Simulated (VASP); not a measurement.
# MnV (Pm-3m) in VASP: single point with PBEsol

Aim: the single point of MnV with PBEsol.

Program: VASP 6.6.1. These are calculated values, not measurements. Logs are shortened: lines on timing, memory, paths and dates and some standing lists are left out, and cuts for length are marked.

### 1 The cell of the first run

The structure is cubic, space group Pm-3m (No. 221). Conventional cell: a = 2.900 Å, b = 2.900 Å, c = 2.900 Å, α = 90.00°, β = 90.00°, γ = 90.00°. Within 3.3 Å of Mn (site symmetry m-3m) lie 8 V at 2.51 Å and 6 Mn at 2.90 Å. V (site symmetry m-3m) has 8 Mn at 2.51 Å and 6 V at 2.90 Å within 3.3 Å.

### 2 Single point, PBEsol, collinear spin, ferromagnetic start

Input file INCAR:

```
PREC = Accurate
ENCUT = 520
EDIFF = 1E-6
ISMEAR = -1
SIGMA = 0.1
LREAL = False
LASPH = True
NELM = 150
ALGO = Normal
ISIF = 2
LWAVE = False
LCHARG = False
ISPIN = 2
MAGMOM = 4 1.5
LORBIT = 11
LMAXMIX = 4
GGA = PS
NBANDS = 24
```

Input file KPOINTS:

```
regular mesh
0
Gamma
  9 9 9
```

Input file POSCAR:

```
MnV
1.0
    2.9000000000      0.0000000000      0.0000000000
    0.0000000000      2.9000000000      0.0000000000
    0.0000000000      0.0000000000      2.9000000000
Mn V
1 1
Direct
    0.0000000000      0.0000000000      0.0000000000
    0.5000000000      0.5000000000      0.5000000000
```

Potentials or basis: VASP PAW PBE potentials, release 64 (Mn_pv, V_sv).

On the command line:

```console
$ cat potpaw_PBE.64/Mn_pv/POTCAR potpaw_PBE.64/V_sv/POTCAR > POTCAR
$ mpirun -np 1 vasp_std > vasp.out
```

OUTCAR:

```text
PREC = Accurate
   ENCUT = 520
   EDIFF = 1E-6
   ISMEAR = -1
   LREAL = False
   LASPH = True
   NELM = 150
   ISIF = 2
   ISPIN = 2
   LORBIT = 11
   GGA = PS

 ion  position               nearest neighbor table
   1  0.000  0.000  0.000-   2 2.51   2 2.51   2 2.51   2 2.51   2 2.51   2 2.51   2 2.51   2 2.51

   2  0.500  0.500  0.500-   1 2.51   1 2.51   1 2.51   1 2.51   1 2.51   1 2.51   1 2.51   1 2.51

  LATTYP: Found a simple cubic cell.
 ALAT       =     2.9000000000

  Lattice vectors:

 A1 = (   2.9000000000,   0.0000000000,   0.0000000000)
 A2 = (   0.0000000000,   2.9000000000,   0.0000000000)
 A3 = (   0.0000000000,   0.0000000000,   2.9000000000)

Analysis of symmetry for initial positions (statically):
=====================================================================
 Subroutine PRICEL returns:
 Original cell was already a primitive cell.

 Routine SETGRP: Setting up the symmetry group for a
 simple cubic supercell.

 Subroutine GETGRP returns: Found 48 space group operations
 (whereof 48 operations were pure point group operations)
 out of a pool of 48 trial point group operations.

The static configuration has the point symmetry O_h .

Analysis of symmetry for dynamics (positions and initial velocities):
=====================================================================
 Subroutine PRICEL returns:
 Original cell was already a primitive cell.

 Routine SETGRP: Setting up the symmetry group for a
 simple cubic supercell.

 Subroutine GETGRP returns: Found 48 space group operations
 (whereof 48 operations were pure point group operations)
 out of a pool of 48 trial point group operations.

The dynamic configuration has the point symmetry O_h .

Analysis of structural, dynamic, and magnetic symmetry:
=====================================================================
 Subroutine PRICEL returns:
 Original cell was already a primitive cell.

 Routine SETGRP: Setting up the symmetry group for a
 simple cubic supercell.

 Subroutine GETGRP returns: Found 48 space group operations
 (whereof 48 operations were pure point group operations)
 out of a pool of 48 trial point group operations.

The overall configuration has the point symmetry O_h .

 Subroutine INISYM returns: Found 48 space group operations
 (whereof 48 operations are pure point group operations),
 and found     1 'primitive' translations

----------------------------------------------------------------------------------------

                                     Primitive cell

  volume of cell :      24.3890

  direct lattice vectors                    reciprocal lattice vectors
     2.900000000  0.000000000  0.000000000     0.344827586  0.000000000  0.000000000
     0.000000000  2.900000000  0.000000000     0.000000000  0.344827586  0.000000000
     0.000000000  0.000000000  2.900000000     0.000000000  0.000000000  0.344827586

  length of vectors
     2.900000000  2.900000000  2.900000000     0.344827586  0.344827586  0.344827586

  position of ions in fractional coordinates (direct lattice)
     0.000000000  0.000000000  0.000000000
     0.500000000  0.500000000  0.500000000

  ion indices of the primitive-cell ions
   primitive index   ion index
                 1           1
                 2           2

----------------------------------------------------------------------------------------

 KPOINTS: regular mesh

Automatic generation of k-mesh.
 Grid dimensions read from file:
 generate k-points for:    9    9    9

 Generating k-lattice:

  Cartesian coordinates                     Fractional coordinates (reciprocal lattice)
     0.038314176  0.000000000  0.000000000     0.111111111  0.000000000  0.000000000
     0.000000000  0.038314176  0.000000000     0.000000000  0.111111111  0.000000000
     0.000000000  0.000000000  0.038314176     0.000000000  0.000000000  0.111111111

  Length of vectors
     0.038314176  0.038314176  0.038314176

  Shift w.r.t. Gamma in fractional coordinates (k-lattice)
     0.000000000  0.000000000  0.000000000

 Subroutine IBZKPT returns following result:
 ===========================================

 Found     35 irreducible k-points:

 Following reciprocal coordinates:
            Coordinates               Weight
  0.000000  0.000000  0.000000      1.000000
  0.111111  0.000000  0.000000      6.000000
  0.222222  0.000000  0.000000      6.000000
  0.333333  0.000000  0.000000      6.000000
  0.444444  0.000000  0.000000      6.000000
  0.111111  0.111111  0.000000     12.000000
[... 16 lines left out ...]
  0.333333  0.333333  0.111111     24.000000
  0.444444  0.333333  0.111111     48.000000
 [... further k-points ...]
   k-points           NKPTS =     35   k-points in BZ     NKDIM =     35   number of bands    NBANDS=     24
   number of dos      NEDOS =    301   number of ions     NIONS =      2
   total plane-waves  NPLWV =  13824
   dimension x,y,z NGX =    24 NGY =   24 NGZ =   24
   dimension x,y,z NGXF=    48 NGYF=   48 NGZF=   48
   ions per type =               1   1
   NGX,Y,Z   is equivalent  to a cutoff of  13.76, 13.76, 13.76 a.u.
   NGXF,Y,Z  is equivalent  to a cutoff of  27.52, 27.52, 27.52 a.u.
 SYSTEM =  unknown system
   PREC   = accura    normal or accurate (medium, high low for compatibility)
   ISTART =      0    job   : 0-new  1-cont  2-samecut
   ICHARG =      2    charge: 1-file 2-atom 10-const
   ISPIN  =      2    spin polarized calculation?
   LNONCOLLINEAR =      F non collinear calculations
   LSORBIT =      F    spin-orbit coupling
   LASPH  =      T    aspherical Exc in radial PAW
   ENCUT  =  520.0 eV  38.22 Ry    6.18 a.u.   5.39  5.39  5.39*2*pi/ulx,y,z
   NELM   =    150;   NELMIN=  2; NELMDL= -5     # of ELM steps
   EDIFF  = 0.1E-05   stopping-criterion for ELM
   LREAL  =      F    real-space projection
   EDIFFG = 0.1E-04   stopping-criterion for IOM
   NSW    =      0    number of steps for IOM
   IBRION =     -1    ionic relax: 0-MD 1-quasi-New 2-CG
   NFREE  =      0    steps in history (QN), initial steepest desc. (CG)
   ISIF   =      2    stress and relaxation
   ISYM   =      2    0-nonsym 1-usesym 2-fastsym
   POTIM  = 0.5000    time-step for ionic-motion
   TEBEG  =    0.0;   TEEND  =   0.0 temperature during run
   PSTRESS=    0.0 pullay stress
   NELECT =      26.0000    total number of electrons
   NUPDOWN=      -1.0000    fix difference up-down
   EMIN   =  10.00;   EMAX   =-10.00  energy-range for DOS
   EFERMI =   0.00;   METHOD = LEGACY
   ISMEAR =    -1;   SIGMA  =   0.10  broadening in eV -4-tet -1-fermi 0-gaus
   EFERMI_NEDOS =   21; number of points for ismear=-14 and -15
   IALGO  =     38    algorithm
   IMIX   =      4    mixing-type and parameters
     AMIX     =   0.40;   BMIX     =  1.00
     AMIX_MAG =   1.60;   BMIX_MAG =  1.00
  volume/ion in A,a.u.               =      12.19        82.29
  Fermi-wavevector in a.u.,A,eV,Ry     =   1.672379  3.160337 38.053459  2.796850
  Thomas-Fermi vector in A             =   2.757536
   LORBIT       =     11    0 simple, 1 ext, 2 COOP (PROOUT), +10 PAW based schemes
   GGA     = PS    functional components
   LHFCALC =     F    Hartree Fock is set to
   AEXX    =    0.0000 exact exchange contribution
   IVDW    =     0    specifies the selected vdW correction
   LEPSILON=     F    determine dielectric tensor
   LRPA    =     F    only Hartree local field effects (RPA)
 spin polarized calculation
  energy-cutoff  :      520.00
  volume of cell :       24.39
 maximum number of plane-waves:       691
 NGX is ok and might be reduce to    24
   NGX = 11   NGY = 11   NGZ = 11

 number of electron      25.9999997 magnetization       0.0001829

 Free energy of the ion-electron system (eV)
  ---------------------------------------------------
  ext. energy  EPLUGINS =         0.00000000
  ---------------------------------------------------
  free energy    TOTEN  =       -19.90501031 eV

  energy without entropy =      -19.87048674  energy(sigma->0) =      -19.88774853

 E-fermi :  10.0835     XC(G=0): -13.5389

 val. band max:        9.9256054817   @ k =   0.4444   0.4444   0.1111
 cond. band min:      10.1237959205   @ k =   0.4444   0.1111   0.1111
 fundamental gap:      0.1981904388
 Fermi energy:        10.0835146239

 spin component 1

 k-point     1 :       0.0000    0.0000    0.0000
  band No.  band energies     occupation
      1     -54.0199      1.00000
      2     -37.6640      1.00000
      3     -37.6640      1.00000
      4     -37.6640      1.00000
      5     -27.8391      1.00000
      6     -27.8391      1.00000
[... 16 lines left out ...]
     23      26.8652      0.00000
     24      31.8715      0.00000

 k-point     2 :       0.1111    0.0000    0.0000
  band No.  band energies     occupation
      1     -54.0173      1.00000
      2     -37.6731      1.00000
      3     -37.6626      1.00000
      4     -37.6626      1.00000
      5     -27.8684      1.00000
      6     -27.8382      1.00000
[... 16 lines left out ...]
     23      27.5321      0.00000
     24      31.1642      0.00000

 k-point     3 :       0.2222    0.0000    0.0000
  band No.  band energies     occupation
      1     -54.0109      1.00000
      2     -37.6962      1.00000
      3     -37.6590      1.00000
      4     -37.6590      1.00000
      5     -27.9419      1.00000
      6     -27.8358      1.00000
[... 16 lines left out ...]
     23      28.1612      0.00000
     24      29.9547      0.00000
[... 514 lines left out ...]
 k-point    23 :       0.3333    0.3333    0.1111
  band No.  band energies     occupation
      1     -53.9822      1.00000
      2     -37.7250      1.00000
      3     -37.7197      1.00000
      4     -37.6587      1.00000
      5     -27.9984      1.00000
      6     -27.9852      1.00000
[... 16 lines left out ...]
     23      27.3751      0.00000
     24      29.4746      0.00000

 k-point    24 :       0.4444    0.3333    0.1111
  band No.  band energies     occupation
      1     -53.9768      1.00000
      2     -37.7423      1.00000
      3     -37.7223      1.00000
      4     -37.6566      1.00000
      5     -28.0384      1.00000
      6     -27.9835      1.00000
[... 16 lines left out ...]
     23      26.4288      0.00000
     24      29.1253      0.00000

 [... further k-points ...]

 spin component 2

 k-point     1 :       0.0000    0.0000    0.0000
  band No.  band energies     occupation
      1     -54.0206      1.00000
      2     -37.6632      1.00000
      3     -37.6632      1.00000
      4     -37.6632      1.00000
      5     -27.8398      1.00000
      6     -27.8398      1.00000
[... 16 lines left out ...]
     23      26.8652      0.00000
     24      31.8714      0.00000

 k-point     2 :       0.1111    0.0000    0.0000
  band No.  band energies     occupation
      1     -54.0180      1.00000
      2     -37.6723      1.00000
      3     -37.6617      1.00000
      4     -37.6617      1.00000
      5     -27.8690      1.00000
      6     -27.8389      1.00000
[... 16 lines left out ...]
     23      27.5321      0.00000
     24      31.1641      0.00000

 k-point     3 :       0.2222    0.0000    0.0000
  band No.  band energies     occupation
      1     -54.0116      1.00000
      2     -37.6953      1.00000
      3     -37.6582      1.00000
      4     -37.6582      1.00000
      5     -27.9426      1.00000
      6     -27.8365      1.00000
[... 16 lines left out ...]
     23      28.1611      0.00000
     24      29.9546      0.00000
[... 514 lines left out ...]
 k-point    23 :       0.3333    0.3333    0.1111
  band No.  band energies     occupation
      1     -53.9829      1.00000
      2     -37.7241      1.00000
      3     -37.7188      1.00000
      4     -37.6578      1.00000
      5     -27.9991      1.00000
      6     -27.9858      1.00000
[... 16 lines left out ...]
     23      27.3750      0.00000
     24      29.4747      0.00000

 k-point    24 :       0.4444    0.3333    0.1111
  band No.  band energies     occupation
      1     -53.9775      1.00000
      2     -37.7414      1.00000
      3     -37.7214      1.00000
      4     -37.6558      1.00000
      5     -28.0390      1.00000
      6     -27.9842      1.00000
[... 16 lines left out ...]
     23      26.4288      0.00000
     24      29.1254      0.00000

 [... further k-points ...]

------------------------ aborting loop because EDIFF is reached ----------------------------------------

  FORCE on cell =-STRESS in cart. coord.  units (eV):
  Direction    XX          YY          ZZ          XY          YZ          ZX
  --------------------------------------------------------------------------------------
  -------------------------------------------------------------------------------------
  Total       -2.2669762     -2.2669762     -2.2669762      0.0000000     -0.0000000     -0.0000000
  in kB     -148.9236055   -148.9236055   -148.9236055      0.0000000     -0.0000000     -0.0000000
  external PRESSURE =    -148.9236055 kB  Pullay stress =       0.0000000 kB

 VOLUME and BASIS-vectors are now :
 -----------------------------------------------------------------------------
  energy-cutoff  :      520.00
  volume of cell :       24.39
      direct lattice vectors                 reciprocal lattice vectors
     2.900000000  0.000000000  0.000000000     0.344827586  0.000000000  0.000000000
     0.000000000  2.900000000  0.000000000     0.000000000  0.344827586  0.000000000
     0.000000000  0.000000000  2.900000000     0.000000000  0.000000000  0.344827586

 POSITION                                       TOTAL-FORCE (eV/Angst)
 -----------------------------------------------------------------------------------
      0.00000      0.00000      0.00000         0.000000      0.000000      0.000000
      1.45000      1.45000      1.45000         0.000000      0.000000      0.000000
 -----------------------------------------------------------------------------------
    total drift:                                0.000000      0.000000     -0.000000

  FREE ENERGIE OF THE ION-ELECTRON SYSTEM (eV)
  ---------------------------------------------------
  free  energy   TOTEN  =       -19.9050103146 eV

  energy  without entropy=      -19.8704867416  energy(sigma->0) =      -19.88774853

 total charge

# of ion       s       p       d       tot
------------------------------------------
    1        0.406   6.354   5.162  11.923
    2        2.346   6.275   3.013  11.634
--------------------------------------------------
tot          2.752  12.629   8.175  23.557

 magnetization (x)

# of ion       s       p       d       tot
------------------------------------------
    1        0.000  -0.000   0.001   0.001
    2       -0.000  -0.000  -0.001  -0.001
--------------------------------------------------
tot         -0.000  -0.000   0.000   0.000
```

Wall time 77 s (1 thread of Intel Xeon Platinum 8375C at 2.90GHz (Ice Lake), shared host); peak memory 0.16 GiB.

Results:

```
Free energy                                           : -19.9050 eV
Pressure                                              : -14.9 GPa
Band gap on the k mesh                                : zero (filled and empty bands overlap)
Net moment                                            : 0.00 μB per cell
Valence electrons inside the program's atomic spheres : Mn 11.92; V 11.63
```

Caveat: the cell stands under tension; the moments typed at the start vanished in this run; the PAW data sets were made with another functional, which shifts forces and pressure a little.

The gap in the log of VASP goes by the Fermi energy; the results here count the filled bands.